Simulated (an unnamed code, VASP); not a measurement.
## KLuS2 (R-3m) in two plane-wave programs

Wanted: the spread between two codes on one cell, functional and k mesh. The cell is taken from a series of runs on this material, whose earlier steps may have relaxed, scaled, displaced or heated it; both programs get it as it stands.

Main program and level: unnamed code; plane waves, with VASP 6.6.1 beside it; PBE0 form with 19.6 % exact exchange.

**1. Set-up**

It takes space group R-3m (No. 166, trigonal). Conventional cell: a = 3.911 Å, b = 3.911 Å, c = 21.704 Å, α = 90.00°, β = 90.00°, γ = 120.00°. Nearest to K lie 6 S at 3.12 Å. Nearest to Lu lie 6 S at 2.69 Å. Nearest to S lie 3 Lu at 2.69 Å and 3 K at 3.12 Å. Farther neighbours and most contacts between anions are not listed.

**2. The unnamed code: single point, PBE0 form with 19.6 % exact exchange**

The unnamed code runs on its default PAW (the set named soft_2) files.

With cell and atoms fixed, the geometry can't cause a difference; cores, projectors, grids and the points listed under the comparison can.

The input, input.yaml:

```yaml
crystal:
  lattice:
    - [-1.9554367025, 3.38691572, 7.5e-09]
    - [-3.9108734075, 0.0, 0.0]
    - [-1.955436705, 1.12897189, 7.2346532]
  atoms:
    - { symbol: K, position: [3.996329433509e-20, 3.996329522843e-20, -1.198898847409e-19] }
    - { symbol: Lu, position: [0.5, 0.5, 0.5] }
    - { symbol: S, position: [0.2341224472926, 0.2341224472926, 0.2976532761212] }
    - { symbol: S, position: [0.7658775527074, 0.7658775527074, 0.7023467238788] }
basis:
  ecutwfc: 420.0
  ecutrho_ratio: 4
  xc_grid: 2
  fft_grid_basis: typed
  precision: f64
kpoints:
  mp_grid: { grid: [4, 4, 2] }
  band_path: { path: [VBM, CBM], npoints: 1 }
hamiltonian:
  xc: { exchange: pbe, correlation: pbe, exx: { coeff: 0.196 } }
  pseudopotentials: { kind: paw }
scf:
  max_iter: 100
  occupations: { method: fixed }
output:
  forces: true
checkpoint:
  write: "../host.hyb.run"
  compress: false
  write_wavefunctions: true
  write_every: 100000
```

Started as:

```console
dft run input.yaml --threads 32 --pin off --max-ram 84787MiB --backend cuda --events-out ev --progress --plain --runs-dir out --max-vram 78GiB
```

Numbers of over 12 decimals in the logs are rounded to 6 here.

Output:

```text
Warning: crystal.lattice misses the space group found at crystal.symmetry.tolerance 1.0e-5 in a digit that the deck types, which is why this is a warning: making the lattice exact moves one of its numbers by a whole unit of that number's last typed decimal, or more. The operation that it misses by the most changes a squared length by the fraction 1.39e-9. The run uses the lattice that is a stretch of the typed one, w
Warning: at least one further symmetry operation maps every atom of the structure, as the run holds it, onto an atom to within 2.06e-5 (fractional), and is not used: no operation is sought that the atoms, as the run holds them, miss by more than 2.00e-5, twice crystal.symmetry.tolerance (1.0e-5). The run uses 4 unitary operations. The run imposes no operation that its atoms and lattice do not hold. Figures that only
Engine: dft, aarch64-unknown-linux-gnu
Pseudopotentials: kind: paw
Pseudopotential: K, paw, valence charge 9, recommended cutoff 420 eV (normal), K.paw
Pseudopotential: Lu, paw, valence charge 25, recommended cutoff 420 eV (normal), Lu.paw
Pseudopotential: S, paw, valence charge 6, recommended cutoff 420 eV (normal), S.paw
Functional definition: unnamed
  parameter a_1 = 0.196
  exchange = (1 - a_1)*pbe_x + a_1*exact_x
  correlation = pbe_c
davidson cushion auto → on  (no smearing: the cushion is to keep the highest requested band from converging to the state above it; pin scf.eigensolver.cushion to override)
device memory: the entry about to start is reckoned to put 0.9 GiB on a device that reports 168.5 GiB free (of which the cap on the GPU budget leaves the run 78.0 GiB)
GPU FFT provider: cuFFT
GPU libraries: cuBLAS 13.8.1, cuFFT 12.4.0, cuSOLVER 12.3.2
Crystal: 4 atoms, lattice volume = 95.829 Å³
Basis set: ecut = 420 eV, 1897 PW (Γ), exchange–correlation on 54×54×108 points (8 copies of the dense FFT grid, shifted against one another)
Bands: 28, of which v1, the nominal top of the filled ones, is band 23 counted from 1 (22 counted from 0)
Symmetry: 4 space group operations
Space group: C2/m (ITA 12), of the structure as read, at distance tolerance 4.6e-5 Å
k-points: 14 of 32
Non-local potential: K, projectors of the file, l = 0: 3, l = 1: 2, l = 2: 2
Non-local potential: Lu, projectors of the file, l = 0: 3, l = 1: 2, l = 2: 2, l = 3: 3
Non-local potential: S, projectors of the file, l = 0: 2, l = 1: 2, l = 2: 2
PAW form: soft (Blöchl's): semilocal exchange-correlation on the pseudo side does not see the compensation charge
PAW frozen core: K, regenerated for the run's functional, and the local potential with it (the file was generated under x = pbe(κ = 0.804, μ = 0.219515), c = pbe(β = 0.066725))
PAW frozen core: Lu, regenerated for the run's functional, and the local potential with it (the file was generated under x = pbe(κ = 0.804, μ = 0.219515), c = pbe(β = 0.066725))
PAW frozen core: S, regenerated for the run's functional, and the local potential with it (the file was generated under x = pbe(κ = 0.804, μ = 0.219515), c = pbe(β = 0.066725))
PAW one-centre angular grid: K, 110 points (default); XC on 64 Gauss nodes
PAW one-centre angular grid: Lu, 590 points (default); XC on 64 Gauss nodes
PAW one-centre angular grid: S, 110 points (default); XC on 64 Gauss nodes
Initial density: superposition of atomic densities (neutral atoms: chi_scale 0, normalization atom), corrected by the library's trained network
Initial wavefunctions: pseudopotential atomic-orbital guess
GPU buffer pool allocated for 39366 grid points (all kernels)
GPU transforms: local potential and band sums: pruned to the plane-wave sphere, on 27×27×54
Functional: x = pbe(κ = 0.804, μ = 0.219515), c = pbe(β = 0.066725), warm-up for x = 0.804 pbe(κ = 0.804, μ = 0.219515) + 0.196 exact, c = pbe(β = 0.066725)
SCF iter   1: F=—  HF=-18081.702478 eV  |Δ(HF+E_count)|=         —  Δρ=9.57e-4  dr2=7.15e-4  Hψ=1909
preconditioner: auto → none  [insulator: Δε(μ)=2.196 eV  Ē_g=10.279 eV  n_scr=28 (ndim 8)  ℏωp=22.8 eV  f_vac=0.056]
SCF iter   2: F=—  HF=-18081.705287 eV  |Δ(HF+E_count)|=   2.81e-3  Δρ=6.89e-4  dr2=3.70e-4  Hψ=1856
SCF iter   3: F=-18081.704959 eV  HF=-18081.704917 eV  |Δ(HF+E_count)|=   3.70e-4  Δρ=2.41e-4  dr2=3.94e-5  Hψ=1274
SCF 1 stopped early in 3 iterations: F = -18081.704959 eV  dr2 = 3.94e-5
  greatest PAW one-centre occupation: 0.998 electrons in one spin orbital (limit 2), on the Lu atom at site 1 (counted from 0), in its partial waves of l = 0
device memory: the entry about to start is reckoned to put 1.4 GiB (of the 1.5 GiB reckoned in all, the device holds 0.1 GiB already) on a device that reports 168.5 GiB free (of which the cap on the GPU budget leaves the run 78.0 GiB)
GPU FFT provider: cuFFT
GPU libraries: cuBLAS 13.8.1, cuFFT 12.4.0, cuSOLVER 12.3.2
Initial density: handed on by an earlier stage of this run
Initial wavefunctions: those handed on with the density
GPU buffer pool allocated for 39366 grid points (all kernels)
GPU transforms: local potential and band sums: pruned to the plane-wave sphere, on 27×27×54
Functional: x = 0.804 pbe(κ = 0.804, μ = 0.219515) + 0.196 exact, c = pbe(β = 0.066725)
[...]
preconditioner: auto → none  [insulator: Δε(μ)=3.546 eV  Ē_g=12.780 eV  n_scr=28 (ndim 8)  ℏωp=22.8 eV  f_vac=0.058]
SCF iter   2: F=—  HF=-18082.207094 eV  |Δ(HF+E_count)|=   1.49e-6  Δρ=1.69e-5  dr2=2.32e-7  Hψ=1517
SCF iter   3: F=—  HF=-18082.207094 eV  |Δ(HF+E_count)|=   4.61e-8  Δρ=6.46e-6  dr2=2.71e-8  Hψ=986
SCF iter   4: F=—  HF=-18082.207095 eV  |Δ(HF+E_count)|=   8.82e-8  Δρ=2.72e-6  dr2=2.75e-8  Hψ=1391
SCF iter   5: F=-18082.207095 eV  HF=-18082.207095 eV  |Δ(HF+E_count)|=   6.73e-9  Δρ=9.47e-7  dr2=2.63e-9  Hψ=1077
SCF 3 converged in 5 iterations: F = -18082.207095 eV  dr2 = 2.63e-9
  Residual-converged pass: ⟨swp⟩=4.0  Hψ=1319  notcnv=0  max |occ|·‖R‖ = 4.9e-7 eV (tolerance 6.3e-7 eV)  dr2=2.64e-9  dr2_onsite=4.76e-11  max |Δocc| = 0.0e0
hybrid outer 2: dexx = +6.273e-7 eV, tail = 4.24e-8 eV, Δε = 2.40e-3 eV (about 9.73e-5 eV left of the loop's levels), ΔF = 5.04e-3 eV/Å (tail 9.15e-4)
device memory: the entry about to start is reckoned to put 0.7 GiB on a device that reports 168.5 GiB free (of which the cap on the GPU budget leaves the run 78.0 GiB)
NSCF: frozen V_eff on 68 k-points, pencils in batches of 32, up to order 124
device memory: the entry about to start is reckoned to put 0.6 GiB on a device that reports 168.5 GiB free (of which the cap on the GPU budget leaves the run 78.0 GiB)
NSCF: frozen V_eff on 68 k-points, pencils in batches of 32, up to order 124
device memory: the entry about to start is reckoned to put 0.6 GiB on a device that reports 168.5 GiB free (of which the cap on the GPU budget leaves the run 78.0 GiB)
NSCF: frozen V_eff on 68 k-points, pencils in batches of 32, up to order 124
device memory: the entry about to start is reckoned to put 0.7 GiB on a device that reports 168.5 GiB free (of which the cap on the GPU budget leaves the run 78.0 GiB)
NSCF: frozen V_eff on 68 k-points, pencils in batches of 32, up to order 124
device memory: the entry about to start is reckoned to put 0.7 GiB on a device that reports 168.6 GiB free (of which the cap on the GPU budget leaves the run 78.0 GiB)
NSCF: frozen V_eff on 68 k-points, pencils in batches of 32, up to order 124
device memory: the entry about to start is reckoned to put 0.6 GiB on a device that reports 168.5 GiB free (of which the cap on the GPU budget leaves the run 78.0 GiB)
NSCF: frozen V_eff on 29 k-points, pencils in batches of 32, up to order 124
device memory: the entry about to start is reckoned to put 0.6 GiB on a device that reports 168.5 GiB free (of which the cap on the GPU budget leaves the run 78.0 GiB)
NSCF: frozen V_eff on 17 k-points, pencils in batches of 32, up to order 124
device memory: the entry about to start is reckoned to put 0.6 GiB on a device that reports 168.5 GiB free (of which the cap on the GPU budget leaves the run 78.0 GiB)
NSCF: frozen V_eff on 17 k-points, pencils in batches of 32, up to order 124
device memory: the entry about to start is reckoned to put 0.6 GiB on a device that reports 168.5 GiB free (of which the cap on the GPU budget leaves the run 78.0 GiB)
NSCF: frozen V_eff on 17 k-points, pencils in batches of 32, up to order 124
device memory: the entry about to start is reckoned to put 0.6 GiB on a device that reports 168.5 GiB free (of which the cap on the GPU budget leaves the run 78.0 GiB)
NSCF: frozen V_eff on 17 k-points, pencils in batches of 32, up to order 124
device memory: the entry about to start is reckoned to put 0.5 GiB on a device that reports 168.5 GiB free (of which the cap on the GPU budget leaves the run 78.0 GiB)
NSCF: frozen V_eff on 7 k-points
device memory: the entry about to start is reckoned to put 0.5 GiB on a device that reports 168.5 GiB free (of which the cap on the GPU budget leaves the run 78.0 GiB)
NSCF: frozen V_eff on 2 k-points
hybrid SCF converged: 2 outer / 12 inner (+3 warm-up), last move |dexx| = 6.27e-7 eV, tail = 4.24e-8 eV
Stability not checked: this state was not tested for a lower state beside it, because the functional holds exact exchange (a hybrid, or Hartree-Fock), whose exchange loop this test does not read (fock_operator; see scf.lower_state_search)
Free energy (F): -18082.207094 eV
Frozen-core exchange: fock
Harris-Foulkes:  -18082.207094 eV  (|F-HF|=2.26e-9)
Internal energy: -18082.207094 eV  (E = F + TS)
E sigma→0 (E₀):  -18082.207094 eV
Fermi energy:    6.583075 eV
--- Per-component energies (eV) ---
  E_band       = -262.799014
  E_kinetic    = 887.075336
  E_local      = -9476.529859  (includes V_loc(G=0)·N_el)
  E_nonlocal   = 636.212369
  E_hartree    = 4027.769764
  E_xc         = -450.932000
  E_vxc        = -493.503563  (∫ρ·V_xc dr)
  E_exx        = -135.447974  (= α·E_x^exact, valence–valence)
  E_paw        = -9312.240054  (= ΣΔE_a)
  E_vpaw       = 399.306007  (= ΣTr[D̂ρ^β])
  E_aug_tail   = 0.000031  (compensation charges beyond the density's cutoff)
  E_ewald      = -4259.167858
  E_core_change = 1.053154  (= ΣΔE_core)
  E_smearing   = -0.000000  (= −TS)
  E_closure    = -0.000004  (closes the sum)
  Σ components = -18082.207094   (vs F -18082.207094, Δ=3.64e-12)
--- Forces (eV/Å), atoms counted from 1 ---
  atom   1  K      0.00000000    -0.00000000    -0.00000000
  atom   2  Lu     0.00000000    -0.00000000    -0.00000000
  atom   3  S     -0.00003798     0.00002193    -0.00194919
  atom   4  S      0.00003798    -0.00002193     0.00194919
  max |Σ_I F_I| component: 2.17e-19 eV/Å
--- Band table (eV; the first three rows and the last of 14) ---
  k-point 0: bands = ["-50.4543", "-24.3397", "-20.1791", "-20.0528", "-20.0526", "-7.0891", "-6.6809", "-6.6808", "-6.2790", "-4.8353", "0.9617", "0.9617", "0.9820", "0.9883", "1.0047", "1.0047", "1.
  k-point 1: bands = ["-50.4543", "-24.3398", "-20.1788", "-20.0527", "-20.0527", "-7.2731", "-6.6808", "-6.6807", "-5.6910", "-5.2854", "0.9613", "0.9613", "0.9703", "0.9867", "1.0047", "1.0047", "1.
  k-point 2: bands = ["-50.4521", "-24.3234", "-20.1614", "-20.1404", "-20.0721", "-6.9839", "-6.9315", "-6.7202", "-5.6996", "-5.0136", "0.9726", "0.9757", "0.9830", "0.9928", "0.9990", "1.0030", "1.
  k-point 13: bands = ["-50.4500", "-24.3069", "-20.2278", "-20.1411", "-20.0912", "-7.1775", "-6.7655", "-6.7592", "-5.1998", "-5.1575", "0.9682", "0.9823", "0.9947", "0.9949", "1.0089", "1.0113", "1
  guard bands above this table: 3 of the run's 28 bands. The solve was not asked for them (output.publish_guard_bands: true or output.eigenvalues: true publishes all)
```

Wall time 70 s (1 × NVIDIA GB200 (shared by up to 2 runs) with 32 threads of Arm Neoverse V2, shared host); peak memory 1.3 GiB.

The column dr2 measures how far the density is from self-consistency, as an energy; F and HF (Harris–Foulkes) agree once it is small.

[end of part 1 of 2]

[Lines on the potential files, build, host, timing and source positions are cut from VASP's logs without a mark.]

[Logs are printed without paths, hosts, clocks, repeated set-up lines and the standing remarks that a program may print on its own settings, such as how far it seeks lower states.]

[Hosts, paths, dates, database ids (printed as entryN), source tags and the programs' standing remarks are cut or masked in the printed files.]

[VASP runs that did not converge can be left out without a line of their own.]
